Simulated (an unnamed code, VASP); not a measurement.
# Ti28Si19O94 (undercooled, nearly rigid 60TiO2-40SiO2 (mol %) at 1500 K): VASP beside the unnamed code

Aim: how closely do two programs agree when they are given the same cell, functional and k mesh? The cell is taken from a series of runs on this material, whose earlier steps may have relaxed, scaled, displaced or heated it; both programs get it as it stands.

Program: the unnamed code. Level of theory: plane waves, with VASP 6.6.1 beside it; revPBE. Results are calculated unless marked as measured.

**1. Set-up**

The cell holds 141 atoms: 28 Ti, 19 Si and 94 O. Cell: a = 12.901 Å, b = 12.901 Å, c = 12.901 Å, α = 90.0°, β = 90.0°, γ = 90.0°. As first built, before any earlier steps moved the atoms or strained the cell (in the runner's words): 141 atoms (28 Ti, 19 Si, 94 O) placed at random at 2.96 g/cm^3, melted at 4000 K for 10 ps at fixed volume with the Morse and Coulomb pair potential with partial charges (Pedone, Malavasi, Menziani, Cormack and Segre, J. Phys. Chem. B 110, 11780 (2006)). Snapshot at the end of a hold of 10 ps at 1500 K and zero pressure.

**2. The unnamed code: single point, revPBE**

The unnamed code runs on its default PAW (the set named soft_2) files.

A single point takes one fixed geometry, so differences don't come from the geometry; what else differs is listed under the comparison.

The input, input.yaml:

```yaml
crystal:
  lattice:
    - [12.90086, 0.0, 0.0]
    - [0.0, 12.90086, 0.0]
    - [0.0, 0.0, 12.90086]
  atoms:
    - { symbol: Ti, position: [0.51071, 0.93008, 0.81153] }
    - { symbol: Ti, position: [0.81306, 0.68548, 0.69407] }
    - { symbol: Ti, position: [0.49572, 0.13026, 0.0918] }
    - { symbol: Ti, position: [0.32771, 0.86198, 0.31644] }
    - { symbol: Ti, position: [0.68296, 0.27602, 0.92453] }
    - { symbol: Ti, position: [0.91359, 0.80749, 0.28561] }
    - { symbol: Ti, position: [0.48533, 0.86979, 0.08197] }
    - { symbol: Ti, position: [0.10919, 0.93197, 0.00349] }
    - { symbol: Ti, position: [0.11366, 0.31292, 0.02877] }
    - { symbol: Ti, position: [0.80439, 0.2752, 0.58112] }
    - { symbol: Ti, position: [0.97909, 0.03672, 0.4133] }
    - { symbol: Ti, position: [0.91082, 0.4646, 0.24418] }
    - { symbol: Ti, position: [0.73525, 0.63101, 0.33951] }
    - { symbol: Ti, position: [0.59201, 0.83972, 0.32087] }
    - { symbol: Ti, position: [0.60747, 0.46616, 0.52928] }
    - { symbol: Ti, position: [0.12633, 0.49403, 0.61291] }
    - { symbol: Ti, position: [0.62208, 0.82862, 0.58317] }
    - { symbol: Ti, position: [0.25684, 0.72723, 0.10219] }
    - { symbol: Ti, position: [0.28203, 0.97922, 0.7976] }
    - { symbol: Ti, position: [0.57741, 0.43638, 0.09744] }
    - { symbol: Ti, position: [0.47594, 0.19464, 0.74424] }
    - { symbol: Ti, position: [0.23585, 0.30708, 0.37095] }
    - { symbol: Ti, position: [0.34828, 0.3639, 0.13331] }
    - { symbol: Ti, position: [0.94048, 0.87878, 0.79971] }
    - { symbol: Ti, position: [0.74666, 0.61819, 0.97593] }
    - { symbol: Ti, position: [0.06739, 0.27578, 0.77082] }
    - { symbol: Ti, position: [0.22418, 0.69306, 0.493] }
    - { symbol: Ti, position: [0.55219, 0.5793, 0.77748] }
    - { symbol: Si, position: [0.10186, 0.62795, 0.27393] }
    - { symbol: Si, position: [0.69291, 0.04207, 0.93148] }
[... 105 atom lines left out ...]
    - { symbol: O, position: [0.41725, 0.05292, 0.79121] }
    - { symbol: O, position: [0.12566, 0.18722, 0.67788] }
    - { symbol: O, position: [0.88953, 0.00402, 0.75356] }
    - { symbol: O, position: [0.60174, 0.51746, 0.65917] }
    - { symbol: O, position: [0.21023, 0.99194, 0.91566] }
    - { symbol: O, position: [0.4336, 0.00623, 0.08985] }
kpoints:
  mp_grid: { grid: [1, 1, 1] }
hamiltonian:
  xc: revpbe
scf:
  occupations: { method: gaussian, width: 0.05 }
output:
  forces: true
  stress: true
  populations: true
  dos:
    method: { smearing: { sigma: 0.15 } }
    de: 0.1
    projected: { site_lists: { O: [O], Si: [Si], Ti: [Ti] } }
  eigenvalues: true
  write_density: true
  write_potential: true
  volumetric_format: npy
```

Run with:

```sh
$ dft run input.yaml --threads 8 --pin off --max-ram 15872MiB --backend cpu --events-out ev --progress --plain --runs-dir out
```

Numbers of over 12 decimals in the logs are rounded to 6 here.

The program printed:

```text
Engine: dft, aarch64-unknown-linux-gnu
Pseudopotentials: kind: paw
Pseudopotential: Ti, paw, valence charge 12, recommended cutoff 420 eV (normal), Ti.paw
Pseudopotential: Si, paw, valence charge 4, recommended cutoff 420 eV (normal), Si.paw
Pseudopotential: O, paw, valence charge 6, recommended cutoff 420 eV (normal), O.paw
Functional definition: revPBE
  parameter kappa = 1.245
  parameter beta = 0.066725
  exchange = pbe_x(kappa = kappa, mu = beta*pi^2/3)
  correlation = pbe_c(beta = beta)
Crystal: 141 atoms, lattice volume = 2147.118 Å³
Basis set: ecut = 420 eV, 41923 PW (Γ), exchange–correlation on 180×180×180 points (8 copies of the dense FFT grid, shifted against one another)
Bands: 629, of which v1, the nominal top of the filled ones, is band 488 counted from 1 (487 counted from 0)
Symmetry: 1 space group operations
Space group: P1 (ITA 1), of the structure as read, at distance tolerance 1.3e-4 Å
k-points: 1
Non-local potential: Ti, projectors of the file, l = 0: 3, l = 1: 2, l = 2: 3, l = 3: 1
Non-local potential: Si, projectors of the file, l = 0: 2, l = 1: 2, l = 2: 2
Non-local potential: O, projectors of the file, l = 0: 2, l = 1: 2, l = 2: 1
PAW form: soft (Blöchl's): semilocal exchange-correlation on the pseudo side does not see the compensation charge
PAW frozen core: Ti, regenerated for the run's functional, and the local potential with it (the file was generated under x = pbe(κ = 0.804, μ = 0.219515), c = pbe(β = 0.066725))
PAW frozen core: Si, regenerated for the run's functional, and the local potential with it (the file was generated under x = pbe(κ = 0.804, μ = 0.219515), c = pbe(β = 0.066725))
PAW frozen core: O, regenerated for the run's functional, and the local potential with it (the file was generated under x = pbe(κ = 0.804, μ = 0.219515), c = pbe(β = 0.066725))
PAW one-centre angular grid: Ti, 590 points (default); XC on 64 Gauss nodes
PAW one-centre angular grid: Si, 110 points (default); XC on 64 Gauss nodes
PAW one-centre angular grid: O, 110 points (default); XC on 64 Gauss nodes
Initial density: superposition of atomic densities (neutral atoms: chi_scale 0, normalization atom), corrected by the library's trained network
Initial wavefunctions: pseudopotential atomic-orbital guess
Functional: x = revpbe(κ = 1.245, μ = 0.219515), c = pbe(β = 0.066725)
SCF iter   1: F=—  HF=-135830.131222 eV  |F-HF|=—  |Δ(HF+E_count)|=         —  Δρ=4.48e-3  dr2=5.70e-1  ethr=1.77e-3  ⟨swp⟩=6.0  Hψ=2434  notcnv=0  defer=49
preconditioner: auto → Resta (q_TF=auto, 2.392 Å⁻¹)  ε∞=5.0  [insulator: Δε(μ)=2.677 eV  Ē_g=11.002 eV  σ=0.050 eV  W_gap=1.00  n_scr=484 (ndim 8)  ℏωp=22.0 eV  f_vac=0.211  D(μ)=0.00/eV (n_scr^D=0)  ε∞_Penn≈5.0]
SCF iter   2: F=—  HF=-135830.084590 eV  |F-HF|=—  |Δ(HF+E_count)|=   4.66e-2  Δρ=2.59e-3  dr2=1.29e-1  ethr=5.84e-5  ⟨swp⟩=2.0  Hψ=1054  notcnv=0  defer=137
SCF iter   3: F=—  HF=-135830.085826 eV  |F-HF|=—  |Δ(HF+E_count)|=   1.24e-3  Δρ=1.41e-3  dr2=6.46e-2  ethr=1.32e-5  ⟨swp⟩=3.0  Hψ=911  notcnv=0  defer=137
SCF iter   4: F=—  HF=-135830.085855 eV  |F-HF|=—  |Δ(HF+E_count)|=   2.82e-5  Δρ=6.66e-4  dr2=1.42e-2  ethr=6.62e-6  ⟨swp⟩=2.0  Hψ=797  notcnv=0  defer=137
SCF iter   5: F=—  HF=-135830.085592 eV  |F-HF|=—  |Δ(HF+E_count)|=   2.63e-4  Δρ=2.80e-4  dr2=2.12e-3  ethr=1.45e-6  ⟨swp⟩=2.0  Hψ=789  notcnv=0  defer=137
SCF iter   6: F=—  HF=-135830.086581 eV  |F-HF|=—  |Δ(HF+E_count)|=   9.89e-4  Δρ=1.91e-4  dr2=9.13e-4  ethr=2.18e-7  ⟨swp⟩=2.0  Hψ=809  notcnv=0  defer=137
SCF iter   7: F=—  HF=-135830.086922 eV  |F-HF|=—  |Δ(HF+E_count)|=   3.41e-4  Δρ=9.44e-5  dr2=2.24e-4  ethr=9.36e-8  ⟨swp⟩=2.0  Hψ=946  notcnv=0  defer=137
SCF iter   8: F=—  HF=-135830.086962 eV  |F-HF|=—  |Δ(HF+E_count)|=   4.01e-5  Δρ=3.64e-5  dr2=3.27e-5  ethr=2.30e-8  ⟨swp⟩=2.0  Hψ=978  notcnv=0  defer=137
SCF iter   9: F=—  HF=-135830.087371 eV  |F-HF|=—  |Δ(HF+E_count)|=   4.09e-4  Δρ=2.40e-5  dr2=1.48e-5  ethr=3.36e-9  ⟨swp⟩=2.0  Hψ=1115  notcnv=0  defer=137
SCF iter  10: F=—  HF=-135830.087375 eV  |F-HF|=—  |Δ(HF+E_count)|=   3.70e-6  Δρ=1.17e-5  dr2=3.68e-6  ethr=1.52e-9  ⟨swp⟩=2.0  Hψ=978  notcnv=0  defer=137
SCF iter  11: F=—  HF=-135830.087376 eV  |F-HF|=—  |Δ(HF+E_count)|=   1.30e-6  Δρ=5.03e-6  dr2=6.85e-7  ethr=3.77e-10  ⟨swp⟩=2.0  Hψ=978  notcnv=0  defer=137
SCF iter  12: F=—  HF=-135830.087376 eV  |F-HF|=—  |Δ(HF+E_count)|=   2.32e-7  Δρ=2.77e-6  dr2=1.94e-7  ethr=7.01e-11  ⟨swp⟩=2.0  Hψ=946  notcnv=0  defer=137
SCF iter  13: F=-135830.087376 eV  HF=-135830.087376 eV  |F-HF|=4.66e-9  |Δ(HF+E_count)|=   8.93e-8  Δρ=1.42e-6  dr2=5.22e-8  ethr=1.02e-11  ⟨swp⟩=16.0  Hψ=4393  notcnv=0
SCF 1 converged in 13 iterations: F = -135830.087376 eV  dr2 = 5.22e-8
[...]
--- Löwdin populations: 141 sites ---
  site symbol       q [e]
     0     Ti     10.6260
     1     Ti     10.6134
     2     Ti     10.6042
     3     Ti     10.6366
     4     Ti     10.5970
     5     Ti     10.5894
     6     Ti     10.6197
     7     Ti     10.5905
     8     Ti     10.5911
     9     Ti     10.5643
    10     Ti     10.5521
    11     Ti     10.5950
    12     Ti     10.6481
    13     Ti     10.6136
    14     Ti     10.5868
    15     Ti     10.6039
    16     Ti     10.6173
    17     Ti     10.5798
    18     Ti     10.5952
    19     Ti     10.6217
    20     Ti     10.5816
    21     Ti     10.5728
    22     Ti     10.6216
    23     Ti     10.5891
[...]
133      O      6.6782
   134      O      6.7238
   135      O      6.7641
   136      O      6.6946
   137      O      6.7341
   138      O      6.6032
   139      O      6.6369
   140      O      6.6094
  spilling = 0.006803 (of n_electrons = 976.000000)
```

It took 38 s on 8 threads of Arm Neoverse V2, shared host; peak memory 3.5 GiB.

In the SCF lines HF is the Harris–Foulkes energy and dr2 the Hartree energy of the density residual, in eV; the loop may stop once dr2 is under the threshold and the program's other checks hold. Hψ counts applications of the Hamiltonian.

**3. VASP: single point, revPBE**

The same cell, functional, mesh and smearing now go to VASP, with its own data sets.

Lines of VASP's logs that name or quote its potential files are left out.

The input, INCAR:

```
SYSTEM = Ti28Si19O94
PREC = Accurate
ENCUT = 600
EDIFF = 1E-06
NELM = 120
ISMEAR = 0
SIGMA = 0.05
LREAL = Auto
ALGO = Normal
GGA = RE
NBANDS = 586
LASPH = .TRUE.
LORBIT = 11
LWAVE = .FALSE.
LCHARG = .FALSE.
ISIF = 2
GGA_COMPAT = .FALSE.
EFERMI = MIDGAP
```

The input, POSCAR:

```
Ti28Si19O94
1.0
   12.9008600000      0.0000000000      0.0000000000
    0.0000000000     12.9008600000      0.0000000000
    0.0000000000      0.0000000000     12.9008600000
Ti Si O
28 19 94
Direct
    0.5107100000      0.9300800000      0.8115300000
    0.8130600000      0.6854800000      0.6940700000
    0.4957200000      0.1302600000      0.0918000000
    0.3277100000      0.8619800000      0.3164400000
    0.6829600000      0.2760200000      0.9245300000
    0.9135900000      0.8074900000      0.2856100000
    0.4853300000      0.8697900000      0.0819700000
    0.1091900000      0.9319700000      0.0034900000
    0.1136600000      0.3129200000      0.0287700000
    0.8043900000      0.2752000000      0.5811200000
    0.9790900000      0.0367200000      0.4133000000
    0.9108200000      0.4646000000      0.2441800000
    0.7352500000      0.6310100000      0.3395100000
    0.5920100000      0.8397200000      0.3208700000
    0.6074700000      0.4661600000      0.5292800000
    0.1263300000      0.4940300000      0.6129100000
    0.6220800000      0.8286200000      0.5831700000
    0.2568400000      0.7272300000      0.1021900000
    0.2820300000      0.9792200000      0.7976000000
    0.5774100000      0.4363800000      0.0974400000
    0.4759400000      0.1946400000      0.7442400000
    0.2358500000      0.3070800000      0.3709500000
    0.3482800000      0.3639000000      0.1333100000
    0.9404800000      0.8787800000      0.7997100000
    0.7466600000      0.6181900000      0.9759300000
    0.0673900000      0.2757800000      0.7708200000
    0.2241800000      0.6930600000      0.4930000000
    0.5521900000      0.5793000000      0.7774800000
    0.1018600000      0.6279500000      0.2739300000
    0.6929100000      0.0420700000      0.9314800000
[... 105 atom lines left out ...]
    0.4172500000      0.0529200000      0.7912100000
    0.1256600000      0.1872200000      0.6778800000
    0.8895300000      0.0040200000      0.7535600000
    0.6017400000      0.5174600000      0.6591700000
    0.2102300000      0.9919400000      0.9156600000
    0.4336000000      0.0062300000      0.0898500000
```

The input, KPOINTS:

```
Automatic mesh
0
Gamma
1 1 1
0 0 0
```

PAW data sets: Ti_sv, Si and O (PBE family, release 64).

Run with:

```sh
$ export OMP_NUM_THREADS=3
$ mpirun -np 1 vasp_gam
```

The program printed:

```text
[banner, memory and clock lines left out]
running    1 mpi-ranks, on    1 nodes
[...]
Offloading initialized ...    1 GPUs detected
[...]
|                                                                             |
|               ----> ADVICE to this user running VASP <----                  |
|                                                                             |
|     You enforced a specific xc type in the INCAR file but a different       |
|     [... a line on the potential file left out ...]
|     I HOPE YOU KNOW WHAT YOU ARE DOING!                                     |
|                                                                             |

 LDA part: xc-table for (Slater+PW92), standard interpolation
 POSCAR, INCAR and KPOINTS ok, starting setup
[...]
entering main loop
       N       E                     dE             d eps       ncg     rms          rms(c)
DAV:   1     0.172190552015E+05    0.17219E+05   -0.58658E+05  1172   0.206E+03
DAV:   2     0.253794120472E+04   -0.14681E+05   -0.13896E+05  1196   0.589E+02
DAV:   3    -0.106769311433E+04   -0.36056E+04   -0.34539E+04  1372   0.262E+02
DAV:   4    -0.141318678165E+04   -0.34549E+03   -0.34429E+03  1584   0.909E+01
[...]
DAV:  19    -0.114986008037E+04   -0.22228E-04   -0.60472E-05  1312   0.165E-02    0.128E-02
DAV:  20    -0.114986008038E+04   -0.46202E-08   -0.18922E-05  1600   0.891E-03    0.738E-03
DAV:  21    -0.114986007983E+04    0.54632E-06   -0.52251E-06  1200   0.409E-03
   1 F= -.11498601E+04 E0= -.11498601E+04  d E =0.000000E+00
```

Hardware: 1 × NVIDIA H100 80GB HBM3 (shared with other runs) with 1 MPI rank × 3 threads of AMD EPYC 7R13 (Zen 3), shared host.

From OUTCAR (step 3):

```text
  FREE ENERGIE OF THE ION-ELECTRON SYSTEM (eV)
  ---------------------------------------------------
  free  energy   TOTEN  =     -1149.8600798322 eV

  energy  without entropy=    -1149.8600798322  energy(sigma->0) =    -1149.86007983
```

This run has no spin polarisation, so a moment on Ti, if there is one, isn't seen.

**4. Comparison**

Known differences besides the potentials themselves: the cutoff is 420 eV in the unnamed code and 600 eV in VASP (PREC = Accurate, projectors in real space); the unnamed code makes its cores anew for this functional, VASP keeps those of its PBE data sets. Total energies have different zeros and are not compared.

Compared:

| quantity | unnamed code | VASP | difference |
| --- | --- | --- | --- |
| pressure (GPa) | 0.93 | 0.90 | +0.03 |
| gap on the k mesh (eV) | 2.517 | 2.490 | +0.027 |

Forces on 7 of the 141 atoms, those with the largest forces and the largest differences (eV/Å; atoms numbered as in POSCAR):

| atom | unnamed code x, y, z | VASP x, y, z |
| --- | --- | --- |
| Ti4 | 0.001, 0.000, 0.003 | 0.054, 0.026, 0.071 |
| Ti5 | -0.005, 0.006, 0.006 | 0.019, -0.058, -0.038 |
| Ti21 | -0.003, -0.001, -0.001 | -0.086, -0.065, -0.049 |
| O52 | 0.000, 0.005, 0.002 | 0.016, -0.071, -0.015 |
| O109 | 0.002, -0.001, 0.002 | 0.095, 0.018, 0.051 |
| O124 | 0.002, 0.000, 0.002 | 0.060, -0.057, -0.003 |
| O129 | -0.005, -0.003, -0.006 | -0.075, -0.006, -0.094 |

The forces differ by 28 meV/Å r.m.s., where the r.m.s. force is 0.003 eV/Å in the unnamed code and 0.028 eV/Å in VASP: the atoms lie near their places of rest in the unnamed code, so a percentage would say little (all taken over all components). A gap on the mesh is an upper bound, since the band edges may lie between its points.

**5. What came out**

```
r.m.s. force difference (single point, revPBE) : 28 meV/Å
```

What this shows: The r.m.s. force difference is 28 meV/Å (single point, revPBE), beyond the 12 meV/Å picked in this series as the mark of a large difference. What causes the difference of the single point, revPBE pair stays open here. How closely two codes agree says nothing of how well the functional describes the real material.

[Lines on the potential files, build, host, timing and source positions are cut from VASP's logs without a mark.]

[Logs are printed without paths, hosts, clocks, repeated set-up lines and the standing remarks that a program may print on its own settings, such as how far it seeks lower states.]

[Hosts, paths, dates, database ids (printed as entryN), source tags and the programs' standing remarks are cut or masked in the printed files.]

[VASP runs that did not converge can be left out without a line of their own.]
